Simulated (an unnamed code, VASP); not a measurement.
## Co (Cobalt): VASP beside the unnamed code

Aim: how closely do two programs agree when they are given the same cell, functional and k mesh? The cell is taken from a series of runs on this material, whose earlier steps may have relaxed, scaled, displaced or heated it; both programs get it as it stands.

Calculated with the unnamed code; plane waves, with VASP 6.6.1 beside it; PBEsol.

### Step 1. The structure

Symmetry: P6_3/mmc, No. 194, hexagonal system. The conventional cell has a = 2.457 Å, b = 2.457 Å, c = 3.967 Å, α = 90.00°, β = 90.00°, γ = 120.00°. Nearest to Co lie 12 Co at 2.44 to 2.46 Å.

### Step 2. The unnamed code: relaxation of cell and atoms, PBEsol

The unnamed code runs on its PAW soft_1 files.

The relaxed volume is the usual yardstick between codes: in a stiff, nearly cubic crystal its relative difference is about their pressure difference at one cell divided by the bulk modulus.

The input, input.yaml:

```yaml
crystal:
  lattice:
    - [2.4567286918, 0.0, 0.0]
    - [-1.2283643459, 2.1275894573, 0.0]
    - [0.0, 0.0, 3.9673975924]
  atoms:
    - { symbol: Co, position: [0.3333333333, 0.6666666667, 0.25], spin: 1.8 }
    - { symbol: Co, position: [0.6666666667, 0.3333333333, 0.75], spin: 1.8 }
kpoints:
  mp_grid: { grid: [24, 24, 12] }
hamiltonian:
  xc: pbesol
  pseudopotentials: { kind: paw, paw: { folder: soft_1 }, xc_functional: pbe }
scf:
  occupations: { method: gaussian, width: 0.15 }
output:
  forces: true
  stress: true
  eigenvalues: true
  populations: true
magnetization:
  spin_polarized: true
relax:
  adjacent_minimum: "off"
  f_tol: 0.001
  max_steps: 60
  cell: { stress_tol: 0.01 }
```

Launch:

```bash
> dft run input.yaml --threads 8 --pin off --max-ram 15360MiB --backend cpu --events-out ev --progress --plain --runs-dir out
```

Numbers of over 12 decimals in the logs are rounded to 6 here.

The program printed:

```text
Engine: dft, aarch64-unknown-linux-gnu
Pseudopotentials: kind: paw
Pseudopotential: Co, paw, valence charge 17, recommended cutoff 420 eV (normal), soft_1/Co.paw
Functional definition: PBEsol
  exchange = pbesol_x
  correlation = pbesol_c
Crystal: 2 atoms, lattice volume = 20.737 Å³
Basis set: ecut = 420 eV, 391 PW (Γ), exchange–correlation on 36×36×54 points (8 copies of the dense FFT grid, shifted against one another)
Bands: 23, of which v1, the nominal top of the filled ones, is band 17 counted from 1 (16 counted from 0)
Symmetry: 24 space group operations
Space group: P63/mmc (ITA 194), of the structure as read, at distance tolerance 2.7e-5 Å
Magnetic group: BNS 194.263 (UNI 1493), of the structure as read, at distance tolerance 2.7e-5 Å
k-points: 427 of 6912
Non-local potential: Co, projectors of the file, l = 0: 3, l = 1: 2, l = 2: 3, l = 3: 1
PAW form: soft (Blöchl's): semilocal exchange-correlation on the pseudo side does not see the compensation charge
PAW frozen core: Co, regenerated for the run's functional, and the local potential with it (the file was generated under x = pbe(κ = 0.804, μ = 0.219515), c = pbe(β = 0.066725))
PAW one-centre angular grid: Co, 590 points (default); XC on 64 Gauss nodes
Initial density: superposition of atomic densities (chi_scale 0.1, normalization cell)
Starting moments: Σ|m| = 3.6 μB on 2 of 2 sites
Initial wavefunctions: pseudopotential atomic-orbital guess
Functional: x = pbesol(κ = 0.804, μ = 0.123457), c = pbesol(β = 0.046)
SCF iter   1: F=—  HF=-10185.565235 eV  |F-HF|=—  |Δ(HF+E_count)|=         —  Δρ=9.28e-2 (↑4.45e-2 ↓9.28e-2)  dr2=2.56e0  dr2_m=1.23e-1  M=3.332 μB ∫|m|=3.454 μB  β_m=0.30  ethr=3.10e-3  ⟨swp⟩=5.4  Hψ=75921  notcnv=0
Mixer restart at iter 1: flushing history
preconditioner: auto → none  [metal: Δε(μ)=0.009 eV  Ē_g=9.480 eV  σ=0.150 eV  W_gap=0.03  n_scr=8 (ndim 8)  ℏωp=34.6 eV  f_vac=0.000  D(μ)=1.70/eV (n_scr^D=22)  sad-step TF]
SCF iter   2: F=—  HF=-10184.489053 eV  |F-HF|=—  |Δ(HF+E_count)|=    1.08e0  Δρ=3.21e-2 (↑2.40e-2 ↓3.21e-2)  dr2=1.11e-1  dr2_m=1.14e-1  M=3.349 μB ∫|m|=3.512 μB  β_m=0.33  ethr=3.10e-3  ⟨swp⟩=3.2  Hψ=39583  notcnv=0  defer=1078
SCF iter   3: F=—  HF=-10185.036984 eV  |F-HF|=—  |Δ(HF+E_count)|=         —  Δρ=2.81e-2 (↑2.81e-2 ↓9.41e-3)  dr2=5.18e-2  dr2_m=4.23e-2  M=3.300 μB ∫|m|=3.495 μB  β_m=0.33  ethr=3.27e-4  ⟨swp⟩=1.9  Hψ=24443  notcnv=0  defer=1078
Mixer restart at iter 3: flushing history
SCF iter   4: F=—  HF=-10185.449611 eV  |F-HF|=—  |Δ(HF+E_count)|=   4.13e-1  Δρ=1.71e-2 (↑1.71e-2 ↓5.93e-3)  dr2=2.24e-2  dr2_m=1.51e-2  M=3.263 μB ∫|m|=3.479 μB  β_m=0.61  ethr=1.52e-4  ⟨swp⟩=2.2  Hψ=32438  notcnv=0  defer=1077
SCF iter   5: F=—  HF=-10185.958570 eV  |F-HF|=—  |Δ(HF+E_count)|=   5.09e-1  Δρ=1.09e-2 (↑8.95e-3 ↓1.09e-2)  dr2=4.68e-2  dr2_m=8.20e-4  M=3.184 μB ∫|m|=3.444 μB  β_m=0.80  ethr=6.58e-5  ⟨swp⟩=2.4  Hψ=36621  notcnv=0  defer=1034
SCF iter   6: F=—  HF=-10186.013888 eV  |F-HF|=—  |Δ(HF+E_count)|=   5.53e-2  Δρ=9.73e-3 (↑9.73e-3 ↓4.86e-3)  dr2=2.24e-2  dr2_m=1.27e-3  M=3.149 μB ∫|m|=3.422 μB  β_m=0.70  ethr=6.58e-5  ⟨swp⟩=2.1  Hψ=39057  notcnv=0  defer=968
SCF iter   7: F=—  HF=-10186.004551 eV  |F-HF|=—  |Δ(HF+E_count)|=   9.34e-3  Δρ=1.77e-3 (↑1.77e-3 ↓5.24e-4)  dr2=1.78e-4  dr2_m=2.07e-4  M=3.149 μB ∫|m|=3.422 μB  β_m=0.85  ethr=6.58e-5  ⟨swp⟩=2.5  Hψ=34279  notcnv=0  defer=892
SCF iter   8: F=—  HF=-10186.004646 eV  |F-HF|=—  |Δ(HF+E_count)|=   9.53e-5  Δρ=3.88e-4 (↑3.88e-4 ↓1.72e-4)  dr2=4.89e-6  dr2_m=1.33e-5  M=3.146 μB ∫|m|=3.420 μB  β_m=0.92  ethr=5.25e-7  ⟨swp⟩=2.4  Hψ=31148  notcnv=0  defer=914
SCF iter   9: F=—  HF=-10186.004660 eV  |F-HF|=—  |Δ(HF+E_count)|=   1.42e-5  Δρ=4.51e-5 (↑4.51e-5 ↓2.88e-5)  dr2=4.16e-8  dr2_m=2.36e-7  M=3.145 μB ∫|m|=3.419 μB  β_m=0.91  ethr=1.44e-8  ⟨swp⟩=2.3  Hψ=33082  notcnv=0  defer=925
SCF iter  10: F=—  HF=-10186.004661 eV  |F-HF|=—  |Δ(HF+E_count)|=   3.29e-7  Δρ=4.74e-6 (↑1.80e-6 ↓4.74e-6)  dr2=2.59e-9  dr2_m=1.67e-9  M=3.145 μB ∫|m|=3.419 μB  β_m=0.90  ethr=1.22e-10  ⟨swp⟩=2.0  Hψ=33607  notcnv=0  defer=925
SCF iter  11: F=-10186.004661 eV  HF=-10186.004661 eV  |F-HF|=1.29e-10  |Δ(HF+E_count)|=   4.77e-9  Δρ=8.77e-7 (↑4.13e-7 ↓8.77e-7)  dr2=2.17e-10  dr2_m=1.14e-11  M=3.145 μB ∫|m|=3.419 μB  ethr=7.60e-12  ⟨swp⟩=4.7  Hψ=67623  notcnv=0
SCF 1 converged in 11 iterations: F = -10186.004661 eV  dr2 = 2.17e-10
  greatest PAW one-centre occupation: 1.001 electrons in one spin orbital (limit 2), on the Co atom at site 1 (counted from 0), in its partial waves of l = 1
relax step   1: F+E_penalty+E_count = -10186.00466054 eV  Δ(F+E_penalty+E_count) = +0.000e0 eV  max|allowed force component| = 1.850e-17 eV/Å  Δτ_max = 0.0000 Å  P = +0.056 GPa  Ω = 20.737 Å³  (11 SCF iters, dr2 threshold 1.00e-7 eV, accepted)
[...]
relax step   2: F+E_penalty+E_count = -10186.00466040 eV  Δ(F+E_penalty+E_count) = +1.428e-7 eV  max|allowed force component| = 2.776e-17 eV/Å  Δτ_max = 0.0000 Å  P = +0.027 GPa  Ω = 20.740 Å³  energy of the carried Pulay correction = -2.566e-6 eV  (4 SCF iters, dr2 threshold 5.98e-8 eV, accepted)
[...]
relax step   3: F+E_penalty+E_count = -10186.00465933 eV  Δ(F+E_penalty+E_count) = +1.063e-6 eV  max|allowed force component| = 6.476e-17 eV/Å  Δτ_max = 0.0000 Å  P = +0.005 GPa  Ω = 20.742 Å³  energy of the carried Pulay correction = -4.855e-6 eV  (5 SCF iters, dr2 threshold 1.82e-8 eV, accepted)
[...]
relax step   4: F+E_penalty+E_count = -10186.00466449 eV  Δ(F+E_penalty+E_count) = -5.159e-6 eV  max|allowed force component| = 4.626e-17 eV/Å  Δτ_max = 0.0000 Å  P = +0.005 GPa  Ω = 20.742 Å³  stress off target by 5.63e-3 GPa  SCF on the basis re-selected at this cell (its energy is not comparable with the rows above)  (8 SCF iters)
basis re-selected at this cell: Δ(F+E_penalty+E_count) = -5.159e-6 eV, ΔP = +0.000 GPa vs the last step (what re-selecting the basis moved, of the pressure what is left beyond the Pulay correction that the steps carried, after the strain that the cell walked since its last selection, with what the two solves' SCF thresholds leave and, on support functions, any second-order correction that the steps lacked; it is no m [...]
SCF converged after 8 iterations
Magnetization: 3.1456 μB (18.5728 up, 15.4272 down)
Absolute magnetization: 3.4237 μB (∫|ρ↑−ρ↓|, with the PAW one-centre terms)
Spin contamination: 0.0456 ħ² per cell (⟨S²⟩ above its minimum at these occupations)
Per-site moments (μB) at R_I (Å): [(1.636490, 1.006152), (1.636490, 1.006152)]
Free energy (F): -10186.004664 eV
Harris-Foulkes:  -10186.004664 eV  (|F-HF|=3.64e-12)
Internal energy: -10185.985570 eV  (E = F + TS)
E sigma→0 (E₀):  -10185.995117 eV
Entropy (-TS):   -0.019095 eV (-9.547 meV/atom)
Fermi energy:    19.538055 eV
--- Per-component energies (eV) ---
  E_band       = -457.609641
  E_kinetic    = 585.687106
  E_local      = -5170.100857  (includes V_loc(G=0)·N_el)
  E_nonlocal   = 870.925656
  E_hartree    = 2298.785826
  E_xc         = -184.588033
  E_vxc        = -238.485952  (∫ρ·V_xc dr)
  E_paw        = -3075.713618  (= ΣΔE_a)
  E_vpaw       = -1103.207213  (= ΣTr[D̂ρ^β])
  E_aug_tail   = -0.000037  (compensation charges beyond the density's cutoff)
  E_ewald      = -5511.358452
  E_core_change = 0.376839  (= ΣΔE_core)
  E_smearing   = -0.019095  (= −TS)
  E_closure    = -0.000000  (closes the sum)
  Σ components = -10186.004664   (vs F -10186.004664, Δ=0.00e0)
--- Forces (eV/Å), atoms counted from 1 ---
  atom   1  Co     0.00000000     0.00000000    -0.00000000
  atom   2  Co     0.00000000    -0.00000000     0.00000000
  max |Σ_I F_I| component: 1.39e-17 eV/Å
--- Stress (GPa, compression-positive) ---
        0.005633       0.000000      -0.000000
        0.000000       0.005633      -0.000000
       -0.000000      -0.000000       0.003767
  P = ⅓ Tr σ = 0.0050 GPa (0.050 kbar)
--- Band table (eV; the first three rows and the last of 854) ---
  k-point 0 ↑: bands = [... 13 lower, 17.2423, 17.2423, 17.6202, 17.6202, 18.8247, 18.8247, 19.3098, 26.2601, ... 2 higher]
  k-point 1 ↑: bands = [... 13 lower, 17.2208, 17.2208, 17.6703, 17.6703, 18.8213, 18.8213, 19.0206, 26.6894, ... 2 higher]
  k-point 2 ↑: bands = [... 13 lower, 17.1612, 17.1612, 17.7987, 17.7987, 18.3413, 18.8074, 18.8074, 27.8017, ... 2 higher]
  k-point 426 ↓: bands = [... 13 lower, 17.6681, 19.3258, 19.3258, 20.6933, 20.6933, 26.1240, 26.1240, 27.8746, ... 2 higher]
--- Relaxed structure (3 steps of the walk, 3 accepted, 1 SCFs on fresh bases) ---
  F+E_penalty+E_count = -10186.00466449 eV   max|allowed force component| = 4.626e-17 eV/Å   (the final SCF, on the basis selected at the relaxed cell)
  cell:  # Å, volume = 20.7416 Å³
    - [2.456539, 0, 0]
    - [-1.228269, 2.127425, 0]
    - [0, 0, 3.968856]
  atoms:
    - { symbol: Co, position: [0.333333, 0.666667, 0.25] }
    - { symbol: Co, position: [0.666667, 0.333333, 0.75] }
--- Löwdin populations: 2 sites ---
  site symbol       q [e]    m [muB]
     0     Co     16.7800     1.6312
     1     Co     16.7800     1.6312
  spilling = 0.012941 (of n_electrons = 34.000000)
```

It took 16 s on 8 threads of Arm Neoverse V1, shared host; peak memory 0.63 GiB.

(Continued in part 2 of 2.)

[Lines on the potential files, build, host, timing and source positions are cut from VASP's logs without a mark.]

[Logs are printed without paths, hosts, clocks, repeated set-up lines and the standing remarks that a program may print on its own settings, such as how far it seeks lower states.]

[Hosts, paths, dates, database ids (printed as entryN), source tags and the programs' standing remarks are cut or masked in the printed files.]

[VASP runs that did not converge can be left out without a line of their own.]
